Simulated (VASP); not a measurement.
# MgAu (R3m) in VASP: further runs

The runs below take MgAu through single point, with PBEsol.

Program: VASP 6.6.1. These are calculated values, not measurements. Logs are shortened: lines on timing, memory, paths and dates and some standing lists are left out, and cuts for length are marked.

### Step 1. The cell of the first run

The structure is trigonal, space group R3m (No. 160). Conventional cell: a = 4.609 Å, b = 4.609 Å, c = 5.645 Å, α = 90.00°, β = 90.00°, γ = 120.00°. Within 2.2 Å of Mg (site symmetry 3m) lie 1 Au at 1.64 Å. Au (site symmetry 3m) has 1 Mg at 1.64 Å within 2.2 Å.

### Step 2. Single point, PBEsol (shortest bond scaled by 0.58)

The input, INCAR:

```
SYSTEM = MgAu
PREC = Accurate
ENCUT = 600
EDIFF = 1E-6
ISMEAR = -1
SIGMA = 0.05
LREAL = .False.
LASPH = .True.
NELM = 120
ALGO = Normal
ISIF = 2
LWAVE = .False.
LCHARG = .False.
GGA = PS
NBANDS = 22
GGA_COMPAT = .False.
```

The input, KPOINTS:

```
Automatic mesh
0
Gamma
  9 9 9
  0 0 0
```

The input, POSCAR:

```
MgAu
1.0
    3.2590000000      0.0000000000      0.0000000000
    0.0000000000      3.2590000000      0.0000000000
    0.0000000000      0.0000000000      3.2590000000
Mg Au
1 1
Direct
    0.3950000000      0.3950000000      0.3950000000
    0.1050000000      0.1050000000      0.1050000000
```

Potentials or basis: VASP PAW PBE potentials, release 64 (Mg_sv, Au_sv_GW).

Command:

```
cat potpaw_PBE.64/Mg_sv/POTCAR potpaw_PBE.64/Au_sv_GW/POTCAR > POTCAR
mpirun -np 1 vasp_std > vasp.out
```

OUTCAR:

```text
SYSTEM = MgAu
   PREC = Accurate
   ENCUT = 600
   EDIFF = 1E-6
   ISMEAR = -1
   LREAL = .False.
   LASPH = .True.
   NELM = 120
   ISIF = 2
   GGA = PS

 ion  position               nearest neighbor table
   1  0.395  0.395  0.395-   2 1.64   2 2.67   2 2.67   2 2.67
   2  0.105  0.105  0.105-   1 1.64   1 2.67   1 2.67   1 2.67

  LATTYP: Found a simple cubic cell.
 ALAT       =     3.2590000000

  Lattice vectors:

 A1 = (   3.2590000000,   0.0000000000,   0.0000000000)
 A2 = (   0.0000000000,   3.2590000000,   0.0000000000)
 A3 = (   0.0000000000,   0.0000000000,   3.2590000000)

Analysis of symmetry for initial positions (statically):
=====================================================================
 Subroutine PRICEL returns:
 Original cell was already a primitive cell.

 Routine SETGRP: Setting up the symmetry group for a
 simple cubic supercell.

 Subroutine GETGRP returns: Found  6 space group operations
 (whereof  6 operations were pure point group operations)
 out of a pool of 48 trial point group operations.

The static configuration has the point symmetry C_3v.

Analysis of symmetry for dynamics (positions and initial velocities):
=====================================================================
 Subroutine PRICEL returns:
 Original cell was already a primitive cell.

 Routine SETGRP: Setting up the symmetry group for a
 simple cubic supercell.

 Subroutine GETGRP returns: Found  6 space group operations
 (whereof  6 operations were pure point group operations)
 out of a pool of 48 trial point group operations.

The dynamic configuration has the point symmetry C_3v.

 Subroutine INISYM returns: Found  6 space group operations
 (whereof  6 operations are pure point group operations),
 and found     1 'primitive' translations

----------------------------------------------------------------------------------------

                                     Primitive cell

  volume of cell :      34.6141

  direct lattice vectors                    reciprocal lattice vectors
     3.259000000  0.000000000  0.000000000     0.306842590  0.000000000  0.000000000
     0.000000000  3.259000000  0.000000000     0.000000000  0.306842590  0.000000000
     0.000000000  0.000000000  3.259000000     0.000000000  0.000000000  0.306842590

  length of vectors
     3.259000000  3.259000000  3.259000000     0.306842590  0.306842590  0.306842590

  position of ions in fractional coordinates (direct lattice)
     0.395000000  0.395000000  0.395000000
     0.105000000  0.105000000  0.105000000

  ion indices of the primitive-cell ions
   primitive index   ion index
                 1           1
                 2           2

----------------------------------------------------------------------------------------

 KPOINTS: Automatic mesh

Automatic generation of k-mesh.
 Grid dimensions read from file:
 generate k-points for:    9    9    9

 Generating k-lattice:

  Cartesian coordinates                     Fractional coordinates (reciprocal lattice)
     0.034093621  0.000000000  0.000000000     0.111111111  0.000000000  0.000000000
     0.000000000  0.034093621  0.000000000     0.000000000  0.111111111  0.000000000
     0.000000000  0.000000000  0.034093621     0.000000000  0.000000000  0.111111111

  Length of vectors
     0.034093621  0.034093621  0.034093621

  Shift w.r.t. Gamma in fractional coordinates (k-lattice)
     0.000000000  0.000000000  0.000000000

 Subroutine IBZKPT returns following result:
 ===========================================

 Found     85 irreducible k-points:

 Following reciprocal coordinates:
            Coordinates               Weight
  0.000000  0.000000  0.000000      1.000000
  0.111111  0.000000  0.000000      6.000000
  0.222222  0.000000  0.000000      6.000000
  0.333333  0.000000  0.000000      6.000000
  0.444444  0.000000  0.000000      6.000000
  0.111111  0.111111  0.000000      6.000000
[... 16 lines left out ...]
 -0.333333  0.444444  0.000000     12.000000
  0.444444  0.444444  0.000000      6.000000
 [... further k-points ...]
   k-points           NKPTS =     85   k-points in BZ     NKDIM =     85   number of bands    NBANDS=     22
   number of dos      NEDOS =    301   number of ions     NIONS =      2
   total plane-waves  NPLWV =  21952
   dimension x,y,z NGX =    28 NGY =   28 NGZ =   28
   dimension x,y,z NGXF=    56 NGYF=   56 NGZF=   56
   ions per type =               1   1
   NGX,Y,Z   is equivalent  to a cutoff of  14.28, 14.28, 14.28 a.u.
   NGXF,Y,Z  is equivalent  to a cutoff of  28.57, 28.57, 28.57 a.u.
 SYSTEM =  MgAu
   PREC   = accura    normal or accurate (medium, high low for compatibility)
   ISTART =      0    job   : 0-new  1-cont  2-samecut
   ICHARG =      2    charge: 1-file 2-atom 10-const
   ISPIN  =      1    spin polarized calculation?
   LNONCOLLINEAR =      F non collinear calculations
   LSORBIT =      F    spin-orbit coupling
   LASPH  =      T    aspherical Exc in radial PAW
   ENCUT  =  600.0 eV  44.10 Ry    6.64 a.u.   6.51  6.51  6.51*2*pi/ulx,y,z
   NELM   =    120;   NELMIN=  2; NELMDL= -5     # of ELM steps
   EDIFF  = 0.1E-05   stopping-criterion for ELM
   LREAL  =      F    real-space projection
   EDIFFG = 0.1E-04   stopping-criterion for IOM
   NSW    =      0    number of steps for IOM
   IBRION =     -1    ionic relax: 0-MD 1-quasi-New 2-CG
   NFREE  =      0    steps in history (QN), initial steepest desc. (CG)
   ISIF   =      2    stress and relaxation
   ISYM   =      2    0-nonsym 1-usesym 2-fastsym
   POTIM  = 0.5000    time-step for ionic-motion
   TEBEG  =    0.0;   TEEND  =   0.0 temperature during run
   PSTRESS=    0.0 pullay stress
   NELECT =      29.0000    total number of electrons
   NUPDOWN=      -1.0000    fix difference up-down
   EMIN   =  10.00;   EMAX   =-10.00  energy-range for DOS
   EFERMI =   0.00;   METHOD = LEGACY
   ISMEAR =    -1;   SIGMA  =   0.05  broadening in eV -4-tet -1-fermi 0-gaus
   EFERMI_NEDOS =   21; number of points for ismear=-14 and -15
   IALGO  =     38    algorithm
   IMIX   =      4    mixing-type and parameters
     AMIX     =   0.40;   BMIX     =  1.00
     AMIX_MAG =   1.60;   BMIX_MAG =  1.00
  volume/ion in A,a.u.               =      17.31       116.79
  Fermi-wavevector in a.u.,A,eV,Ry     =   1.543322  2.916455 32.406927  2.381842
  Thomas-Fermi vector in A             =   2.649001
   LORBIT       =      0    0 simple, 1 ext, 2 COOP (PROOUT), +10 PAW based schemes
   GGA     = PS    functional components
   LHFCALC =     F    Hartree Fock is set to
   AEXX    =    0.0000 exact exchange contribution
   IVDW    =     0    specifies the selected vdW correction
   LEPSILON=     F    determine dielectric tensor
   LRPA    =     F    only Hartree local field effects (RPA)
 non-spin polarized calculation
  energy-cutoff  :      600.00
  volume of cell :       34.61
 maximum number of plane-waves:      1189
 NGX is ok and might be reduce to    28
   NGX = 13   NGY = 13   NGZ = 13

 number of electron      28.9999996 magnetization

 Free energy of the ion-electron system (eV)
  ---------------------------------------------------
  ext. energy  EPLUGINS =         0.00000000
  ---------------------------------------------------
  free energy    TOTEN  =         3.25567430 eV

  energy without entropy =        3.25986788  energy(sigma->0) =        3.25777109

 E-fermi :   6.2657     XC(G=0): -11.3296

 val. band max:        6.2250635709   @ k =  -0.2222   0.4444   0.4444
 cond. band min:       6.3277315103   @ k =   0.4444   0.4444   0.2222
 fundamental gap:      0.1026679395
 Fermi energy:         6.2657152784

 k-point     1 :       0.0000    0.0000    0.0000
  band No.  band energies     occupation
      1    -100.8524      2.00000
      2     -70.2998      2.00000
      3     -52.8512      2.00000
      4     -52.0176      2.00000
      5     -52.0176      2.00000
      6     -37.3525      2.00000
[... 14 lines left out ...]
     21      23.0086      0.00000
     22      23.0181      0.00000

 k-point     2 :       0.1111    0.0000    0.0000
  band No.  band energies     occupation
      1    -100.8523      2.00000
      2     -70.2998      2.00000
      3     -52.8520      2.00000
      4     -52.0199      2.00000
      5     -52.0174      2.00000
      6     -37.3527      2.00000
[... 14 lines left out ...]
     21      22.3962      0.00000
     22      22.9243      0.00000

 k-point     3 :       0.2222    0.0000    0.0000
  band No.  band energies     occupation
      1    -100.8521      2.00000
      2     -70.2997      2.00000
      3     -52.8539      2.00000
      4     -52.0257      2.00000
      5     -52.0168      2.00000
      6     -37.3531      2.00000
[... 14 lines left out ...]
     21      21.4488      0.00000
     22      21.4610      0.00000

 k-point     4 :       0.3333    0.0000    0.0000
  band No.  band energies     occupation
      1    -100.8519      2.00000
      2     -70.2998      2.00000
      3     -52.8560      2.00000
      4     -52.0322      2.00000
      5     -52.0161      2.00000
      6     -37.3540      2.00000
[... 14 lines left out ...]
     21      20.1704      0.00000
     22      21.5696      0.00000

 k-point     5 :       0.4444    0.0000    0.0000
  band No.  band energies     occupation
      1    -100.8517      2.00000
      2     -70.2998      2.00000
      3     -52.8575      2.00000
      4     -52.0364      2.00000
      5     -52.0157      2.00000
      6     -37.3544      2.00000
[... 14 lines left out ...]
     21      18.8939      0.00000
     22      21.0868      0.00000

 k-point     6 :       0.1111    0.1111    0.0000
  band No.  band energies     occupation
      1    -100.8522      2.00000
      2     -70.2997      2.00000
      3     -52.8526      2.00000
      4     -52.0209      2.00000
      5     -52.0184      2.00000
      6     -37.3530      2.00000
[... 14 lines left out ...]
     21      21.6551      0.00000
     22      22.2623      0.00000

 k-point     7 :      -0.1111    0.1111    0.0000
  band No.  band energies     occupation
      1    -100.8522      2.00000
      2     -70.2997      2.00000
      3     -52.8528      2.00000
      4     -52.0209      2.00000
      5     -52.0184      2.00000
      6     -37.3526      2.00000
[... 324 lines left out ...]
      6     -37.3545      2.00000
[... 14 lines left out ...]
     21      21.2707      0.00000
     22      22.9717      0.00000

 k-point    21 :      -0.3333    0.3333    0.0000
  band No.  band energies     occupation
      1    -100.8514      2.00000
      2     -70.2999      2.00000
      3     -52.8615      2.00000
      4     -52.0388      2.00000
      5     -52.0224      2.00000
      6     -37.3535      2.00000
[... 14 lines left out ...]
     21      20.5453      0.00000
     22      21.5745      0.00000

 k-point    22 :       0.4444    0.3333    0.0000
  band No.  band energies     occupation
      1    -100.8513      2.00000
      2     -70.2999      2.00000
      3     -52.8628      2.00000
      4     -52.0421      2.00000
      5     -52.0229      2.00000
      6     -37.3542      2.00000
[... 14 lines left out ...]
     21      20.2941      0.00000
     22      21.9109      0.00000

 k-point    23 :      -0.3333    0.4444    0.0000
  band No.  band energies     occupation
      1    -100.8513      2.00000
      2     -70.2999      2.00000
      3     -52.8630      2.00000
      4     -52.0421      2.00000
      5     -52.0229      2.00000
      6     -37.3538      2.00000
[... 14 lines left out ...]
     21      19.7063      0.00000
     22      21.3235      0.00000

 k-point    24 :       0.4444    0.4444    0.0000
  band No.  band energies     occupation
      1    -100.8511      2.00000
      2     -70.2999      2.00000
      3     -52.8645      2.00000
      4     -52.0450      2.00000
      5     -52.0238      2.00000
      6     -37.3540      2.00000
[... 14 lines left out ...]
     21      20.2909      0.00000
     22      21.0998      0.00000

 [... further k-points ...]

------------------------ aborting loop because EDIFF is reached ----------------------------------------

  FORCE on cell =-STRESS in cart. coord.  units (eV):
  Direction    XX          YY          ZZ          XY          YZ          ZX
  --------------------------------------------------------------------------------------
  -------------------------------------------------------------------------------------
  Total       20.2543106     20.2543106     20.2543106     19.0272770     19.0272770     19.0272770
  in kB      937.5079661    937.5079661    937.5079661    880.7124638    880.7124638    880.7124638
  external PRESSURE =     937.5079661 kB  Pullay stress =       0.0000000 kB

 VOLUME and BASIS-vectors are now :
 -----------------------------------------------------------------------------
  energy-cutoff  :      600.00
  volume of cell :       34.61
      direct lattice vectors                 reciprocal lattice vectors
     3.259000000  0.000000000  0.000000000     0.306842590  0.000000000  0.000000000
     0.000000000  3.259000000  0.000000000     0.000000000  0.306842590  0.000000000
     0.000000000  0.000000000  3.259000000     0.000000000  0.000000000  0.306842590

 POSITION                                       TOTAL-FORCE (eV/Angst)
 -----------------------------------------------------------------------------------
      1.28731      1.28731      1.28731        21.013087     21.013087     21.013087
      0.34219      0.34219      0.34219       -21.013087    -21.013087    -21.013087
 -----------------------------------------------------------------------------------
    total drift:                               -0.001323     -0.001323     -0.001328

  FREE ENERGIE OF THE ION-ELECTRON SYSTEM (eV)
  ---------------------------------------------------
  free  energy   TOTEN  =         3.2556743027 eV

  energy  without entropy=        3.2598678836  energy(sigma->0) =        3.25777109
```

Wall time 2.5 min (1 thread of AMD EPYC 7R43 (Zen 3), shared host); peak memory 0.19 GiB.

What came out:

| Item | Value |
| --- | --- |
| Free energy | 3.2557 eV |
| Pressure | 93.8 GPa |
| Largest force | 36.396 eV/Å |
| Band gap on the k mesh | zero (an odd number of electrons rules out a gap without spin polarisation) |

Forces on the atoms (eV/Å):
```
Mg   21.013  21.013  21.013
Au  -21.013 -21.013 -21.013
```

Levels at points of the mesh, in eV from the Fermi level:
```csv
k point,band 11,band 12,band 13,band 14,band 15,band 16,band 17,band 18
"(0.00, 0.00, 0.00)",-7.14,-4.97,-4.97,-4.86,5.10,5.10,7.44,8.94
```

Caveat: the cell differs from its parent crystal (shortest bond scaled by 0.58); the cutoff is under 1.25 times the usual one of these potentials, so pressure, stress and relaxed cells hold a basis-set (Pulay) error; atoms lie so close that the PAW spheres overlap strongly, which falsifies energies and pressures; the cell stands under pressure; the PAW data sets were made with another functional, which shifts forces and pressure a little; spin-orbit coupling is left out, which moves the levels of the heavy elements.

### Step 3. Single point, PBEsol (shortest bond scaled by 0.58)

INCAR: that of step 2 with these lines changed.

```diff
@@ -2,3 +2,3 @@
 PREC = Accurate
-ENCUT = 600
+ENCUT = 750
 EDIFF = 1E-6
```

KPOINTS is that of step 2.

POSCAR is that of step 2.

Potentials or basis: VASP PAW PBE potentials, release 64 (Mg_sv, Au_sv_GW).

Command:

```
cat potpaw_PBE.64/Mg_sv/POTCAR potpaw_PBE.64/Au_sv_GW/POTCAR > POTCAR
mpirun -np 1 vasp_std > vasp.out
```

Wall time 49 s (1 thread of AMD EPYC 9R45 (Zen 5), shared host); peak memory 0.23 GiB.

Results (log left out):

- Free energy: 3.2530 eV
- Pressure: 93.3 GPa
- Largest force: 36.370 eV/Å
- Band gap on the k mesh: zero (an odd number of electrons rules out a gap without spin polarisation)

Forces on the atoms (eV/Å):
```
Mg   20.998  20.998  20.998
Au  -20.998 -20.998 -20.998
```

Stress tensor (GPa, compression positive):
```
93.26 88.02 88.02
88.02 93.26 88.02
88.02 88.02 93.26
```

Levels at points of the mesh, in eV from the Fermi level:
```tsv
k point	band 11	band 12	band 13	band 14	band 15	band 16	band 17	band 18
(0.00, 0.00, 0.00)	-7.14	-4.97	-4.97	-4.86	5.10	5.10	7.45	8.92
```

Caveat: the cell differs from its parent crystal (shortest bond scaled by 0.58); atoms lie so close that the PAW spheres overlap strongly, which falsifies energies and pressures; the cell stands under pressure; the PAW data sets were made with another functional, which shifts forces and pressure a little; spin-orbit coupling is left out, which moves the levels of the heavy elements.

The gap in the log of VASP goes by the Fermi energy; the results here count the filled bands.